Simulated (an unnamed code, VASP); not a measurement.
# Cross-check of BaZrO3 between VASP and the unnamed code, part 2 of 3

One calculation is typed for both programs; each brings its own data sets and cutoff. How far apart do they land? The cell is taken from a series of VASP runs on this material, whose earlier steps may have relaxed, scaled or displaced it; both programs get it as it stands.

VASP 6.6.1 and the unnamed code.

So far: The structure; VASP: zone-centre phonons, PBEsol.

## (2) VASP: zone-centre phonons, PBEsol (continued)

Level of this step: PBEsol; plane waves and PAW (Ba_sv, Zr_sv, O) (VASP).

OUTCAR, selected parts (step 2):

```text
ion  position               nearest neighbor table
   1  0.000  0.000  0.000-   3 2.96   4 2.96   5 2.96   4 2.96   5 2.96   3 2.96   5 2.96   5 2.96
                             3 2.96   4 2.96   4 2.96   3 2.96   2 3.63   2 3.63   2 3.63   2 3.63
   2  0.500  0.500  0.500-   3 2.10   4 2.10   5 2.10   3 2.10   4 2.10   5 2.10   1 3.63   1 3.63
                             1 3.63   1 3.63   1 3.63   1 3.63   1 3.63   1 3.63
   3  0.500  0.500  0.000-   2 2.10   2 2.10   1 2.96   1 2.96   1 2.96   1 2.96
   4  0.500  0.000  0.500-   2 2.10   2 2.10   1 2.96   1 2.96   1 2.96   1 2.96
   5  0.000  0.500  0.500-   2 2.10   2 2.10   1 2.96   1 2.96   1 2.96   1 2.96

  LATTYP: Found a simple cubic cell.
 ALAT       =     4.1907263691

 Subroutine GETGRP returns: Found 48 space group operations
 (whereof 48 operations were pure point group operations)

The static configuration has the point symmetry O_h .

 Found     20 irreducible k-points:

   k-points           NKPTS =     20   k-points in BZ     NKDIM =     20   number of bands    NBANDS=     26

   dimension x,y,z NGX =    32 NGY =   32 NGZ =   32
   dimension x,y,z NGXF=    64 NGYF=   64 NGZF=   64

   ENCUT  =  520.0 eV  38.22 Ry    6.18 a.u.   7.79  7.79  7.79*2*pi/ulx,y,z

   NELECT =      40.0000    total number of electrons

 k-points in reciprocal lattice and weights: Automatic mesh
   0.00000000  0.00000000  0.00000000       0.005
   0.16666667  0.00000000  0.00000000       0.028
   0.33333333  0.00000000  0.00000000       0.028
   0.50000000  0.00000000  0.00000000       0.014
   0.16666667  0.16666667  0.00000000       0.056
   0.33333333  0.16666667  0.00000000       0.111
   0.50000000  0.16666667  0.00000000       0.056
   0.33333333  0.33333333  0.00000000       0.056
   0.50000000  0.33333333  0.00000000       0.056
[...]
0.50000000  0.50000000  0.33333333       0.028
   0.50000000  0.50000000  0.50000000       0.005

 average (electrostatic) potential at core
       1 -33.4956       2 -77.9217       3 -69.3642       4 -69.3642       5 -69.3642

  Total       -0.0079617     -0.0079617     -0.0079617      0.0000000     -0.0000000      0.0000000
  in kB       -0.1733204     -0.1733204     -0.1733204      0.0000000     -0.0000000      0.0000000
  external PRESSURE =      -0.1733204 kB  Pullay stress =       0.0000000 kB

  energy-cutoff  :      520.00
  volume of cell :       73.60
      direct lattice vectors                 reciprocal lattice vectors
     4.190726369  0.000000000  0.000000000     0.238622117  0.000000000  0.000000000
     0.000000000  4.190726369  0.000000000     0.000000000  0.238622117  0.000000000
     0.000000000  0.000000000  4.190726369     0.000000000  0.000000000  0.238622117

 POSITION                                       TOTAL-FORCE (eV/Angst)
 -----------------------------------------------------------------------------------
[...]
2     0.00000    -4.84263    -0.00000
    3     0.00000     0.00000    -2.00785
 ion    5
    1    -4.84263    -0.00000     0.00000
    2    -0.00000    -2.00785     0.00000
    3     0.00000     0.00000    -2.00785

 Eigenvectors and eigenvalues of the dynamical matrix
 ----------------------------------------------------

   1 f  =   14.956156 THz    93.972301 2PiTHz  498.883674 cm-1    61.853665 meV
             X         Y         Z           dx          dy          dz
      0.000000  0.000000  0.000000     0.007419    0.026693    0.000000
      2.095363  2.095363  2.095363     0.034454    0.123954   -0.000000
      2.095363  2.095363  0.000000     0.070921    0.255150    0.000000
      2.095363  0.000000  2.095363     0.070921   -0.884308   -0.000000
      0.000000  2.095363  2.095363    -0.245799    0.255150   -0.000000

   2 f  =   14.956156 THz    93.972301 2PiTHz  498.883674 cm-1    61.853665 meV
             X         Y         Z           dx          dy          dz
      0.000000  0.000000  0.000000     0.000000   -0.000000   -0.027705
      2.095363  2.095363  2.095363     0.000000   -0.000000   -0.128653
      2.095363  2.095363  0.000000     0.000000   -0.000000    0.917833
      2.095363  0.000000  2.095363     0.000000    0.000000   -0.264823
      0.000000  2.095363  2.095363    -0.000000   -0.000000   -0.264823

   3 f  =   14.956156 THz    93.972301 2PiTHz  498.883674 cm-1    61.853665 meV
             X         Y         Z           dx          dy          dz
      0.000000  0.000000  0.000000     0.026693   -0.007419    0.000000
      2.095363  2.095363  2.095363     0.123954   -0.034454   -0.000000
      2.095363  2.095363  0.000000     0.255150   -0.070921   -0.000000
      2.095363  0.000000  2.095363     0.255150    0.245799   -0.000000
      0.000000  2.095363  2.095363    -0.884308   -0.070921   -0.000000

   4 f  =    5.752566 THz    36.144440 2PiTHz  191.884956 cm-1    23.790692 meV
             X         Y         Z           dx          dy          dz
      0.000000  0.000000  0.000000     0.246529   -0.059718   -0.004639
      2.095363  2.095363  2.095363    -0.716057    0.173455    0.013474
      2.095363  2.095363  0.000000     0.417624   -0.101164   -0.002786
      2.095363  0.000000  2.095363     0.417624   -0.035867   -0.007859
      0.000000  2.095363  2.095363     0.148067   -0.101164   -0.007859

   5 f  =    5.752566 THz    36.144440 2PiTHz  191.884956 cm-1    23.790692 meV
             X         Y         Z           dx          dy          dz
      0.000000  0.000000  0.000000    -0.009547   -0.019778   -0.252748
      2.095363  2.095363  2.095363     0.027730    0.057447    0.734123
      2.095363  2.095363  0.000000    -0.016173   -0.033505   -0.151802
      2.095363  0.000000  2.095363    -0.016173   -0.011879   -0.428161
      0.000000  2.095363  2.095363    -0.005734   -0.033505   -0.428161

   6 f  =    5.752566 THz    36.144440 2PiTHz  191.884956 cm-1    23.790692 meV
             X         Y         Z           dx          dy          dz
      0.000000  0.000000  0.000000     0.059132    0.245778   -0.021466
      2.095363  2.095363  2.095363    -0.171753   -0.713876    0.062350
      2.095363  2.095363  0.000000     0.100171    0.416352   -0.012893
      2.095363  0.000000  2.095363     0.100171    0.147616   -0.036364
      0.000000  2.095363  2.095363     0.035515    0.416352   -0.036364

   7 f  =    5.516653 THz    34.662155 2PiTHz  184.015745 cm-1    22.815034 meV
             X         Y         Z           dx          dy          dz
      0.000000  0.000000  0.000000     0.000000    0.000000    0.000000
      2.095363  2.095363  2.095363    -0.000000   -0.000000   -0.000000
      2.095363  2.095363  0.000000    -0.007076   -0.025342    0.000000
      2.095363  0.000000  2.095363     0.007076    0.000000   -0.706617
      0.000000  2.095363  2.095363    -0.000000    0.025342    0.706617

   8 f  =    5.516653 THz    34.662155 2PiTHz  184.015745 cm-1    22.815034 meV
             X         Y         Z           dx          dy          dz
      0.000000  0.000000  0.000000    -0.000000    0.000000   -0.000000
      2.095363  2.095363  2.095363     0.000000   -0.000000    0.000000
      2.095363  2.095363  0.000000    -0.691183    0.149210   -0.000000
      2.095363  0.000000  2.095363     0.691183    0.000000    0.001570
      0.000000  2.095363  2.095363    -0.000000   -0.149210   -0.001570

   9 f  =    5.516653 THz    34.662155 2PiTHz  184.015745 cm-1    22.815034 meV
             X         Y         Z           dx          dy          dz
      0.000000  0.000000  0.000000    -0.000000    0.000000    0.000000
      2.095363  2.095363  2.095363     0.000000   -0.000000   -0.000000
      2.095363  2.095363  0.000000    -0.149050   -0.690720    0.000000
      2.095363  0.000000  2.095363     0.149050   -0.000000    0.026265
      0.000000  2.095363  2.095363    -0.000000    0.690720   -0.026265

  10 f  =    3.039680 THz    19.098875 2PiTHz  101.392824 cm-1    12.571102 meV
             X         Y         Z           dx          dy          dz
      0.000000  0.000000  0.000000    -0.330189   -0.570179   -0.077290
      2.095363  2.095363  2.095363     0.165508    0.285803    0.038742
      2.095363  2.095363  0.000000     0.215007    0.371279    0.032140
      2.095363  0.000000  2.095363     0.215007    0.237101    0.050328
      0.000000  2.095363  2.095363     0.137305    0.371279    0.050328

  11 f  =    3.039680 THz    19.098875 2PiTHz  101.392824 cm-1    12.571102 meV
             X         Y         Z           dx          dy          dz
      0.000000  0.000000  0.000000     0.574766   -0.331002   -0.013598
      2.095363  2.095363  2.095363    -0.288102    0.165915    0.006816
      2.095363  2.095363  0.000000    -0.374265    0.215536    0.005655
      2.095363  0.000000  2.095363    -0.374265    0.137643    0.008855
      0.000000  2.095363  2.095363    -0.239008    0.215536    0.008855

  12 f  =    3.039680 THz    19.098875 2PiTHz  101.392824 cm-1    12.571102 meV
             X         Y         Z           dx          dy          dz
      0.000000  0.000000  0.000000     0.026876    0.073732   -0.658745
      2.095363  2.095363  2.095363    -0.013472   -0.036958    0.330196
      2.095363  2.095363  0.000000    -0.017501   -0.048011    0.273930
      2.095363  0.000000  2.095363    -0.017501   -0.030660    0.428949
      0.000000  2.095363  2.095363    -0.011176   -0.048011    0.428949

  13 f/i=    0.009326 THz     0.058595 2PiTHz    0.311073 cm-1     0.038568 meV
             X         Y         Z           dx          dy          dz
      0.000000  0.000000  0.000000    -0.702980    0.024161   -0.000110
      2.095363  2.095363  2.095363    -0.574000    0.019728   -0.000089
      2.095363  2.095363  0.000000    -0.241837    0.008312   -0.000038
      2.095363  0.000000  2.095363    -0.241837    0.008291   -0.000038
      0.000000  2.095363  2.095363    -0.241232    0.008312   -0.000038

  14 f/i=    0.009326 THz     0.058595 2PiTHz    0.311073 cm-1     0.038568 meV
             X         Y         Z           dx          dy          dz
      0.000000  0.000000  0.000000    -0.014135   -0.408657    0.572333
      2.095363  2.095363  2.095363    -0.011541   -0.333678    0.467323
      2.095363  2.095363  0.000000    -0.004863   -0.140585    0.196399
      2.095363  0.000000  2.095363    -0.004863   -0.140233    0.196892
      0.000000  2.095363  2.095363    -0.004850   -0.140585    0.196892

  15 f/i=    0.009326 THz     0.058595 2PiTHz    0.311073 cm-1     0.038568 meV
             X         Y         Z           dx          dy          dz
      0.000000  0.000000  0.000000    -0.019596   -0.571997   -0.408902
      2.095363  2.095363  2.095363    -0.016000   -0.467049   -0.333878
      2.095363  2.095363  0.000000    -0.006741   -0.196776   -0.140317
      2.095363  0.000000  2.095363    -0.006741   -0.196284   -0.140669
      0.000000  2.095363  2.095363    -0.006724   -0.196776   -0.140669

 MACROSCOPIC STATIC DIELECTRIC TENSOR IONIC CONTRIBUTION
 ------------------------------------------------------
          54.001413    -0.000000     0.000000
          -0.000000    54.001413    -0.000000
           0.000000    -0.000000    54.001413
 ------------------------------------------------------

 ELASTIC MODULI CONTR FROM IONIC RELAXATION (kBar)
 Direction    XX          YY          ZZ          XY          YZ          ZX
 --------------------------------------------------------------------------------
 XX           0.0000      0.0000      0.0000      0.0000      0.0000      0.0000
 YY           0.0000      0.0000      0.0000      0.0000      0.0000      0.0000
 ZZ           0.0000      0.0000      0.0000      0.0000      0.0000      0.0000
 XY           0.0000      0.0000      0.0000      0.0000      0.0000      0.0000
 YZ           0.0000      0.0000      0.0000      0.0000      0.0000      0.0000
 ZX           0.0000      0.0000      0.0000      0.0000      0.0000      0.0000
 --------------------------------------------------------------------------------

 PIEZOELECTRIC TENSOR IONIC CONTR  for field in x, y, z        (C/m^2)
          XX          YY          ZZ          XY          YZ          ZX
  --------------------------------------------------------------------------------
  x     0.00000     0.00000     0.00000     0.00000     0.00000     0.00000
  y     0.00000     0.00000     0.00000     0.00000     0.00000     0.00000
  z     0.00000     0.00000     0.00000     0.00000     0.00000     0.00000
```

What the underlying runs cost (PBEsol, BaZrO3, 5 atoms, k-mesh 6×6×6), on shared hosts:

| program | run | cutoff | hardware | wall time |
| --- | --- | --- | --- | --- |
| VASP | DFPT phonons and dielectric response | 520 eV | 4 MPI ranks of AMD EPYC 7R43 (Zen 3) | not given |
| unnamed code | DFPT phonons | 420 eV | 4 threads of Arm Neoverse V2 | 37 s |

[end of part 2 of 3]

[Lines on the potential files, build, host, timing and source positions are cut from VASP's logs without a mark.]

[Logs are printed without paths, hosts, clocks, repeated set-up lines and the standing remarks that a program may print on its own settings, such as how far it seeks lower states.]

[Hosts, paths, dates, database ids (printed as entryN), source tags and the programs' standing remarks are cut or masked in the printed files.]
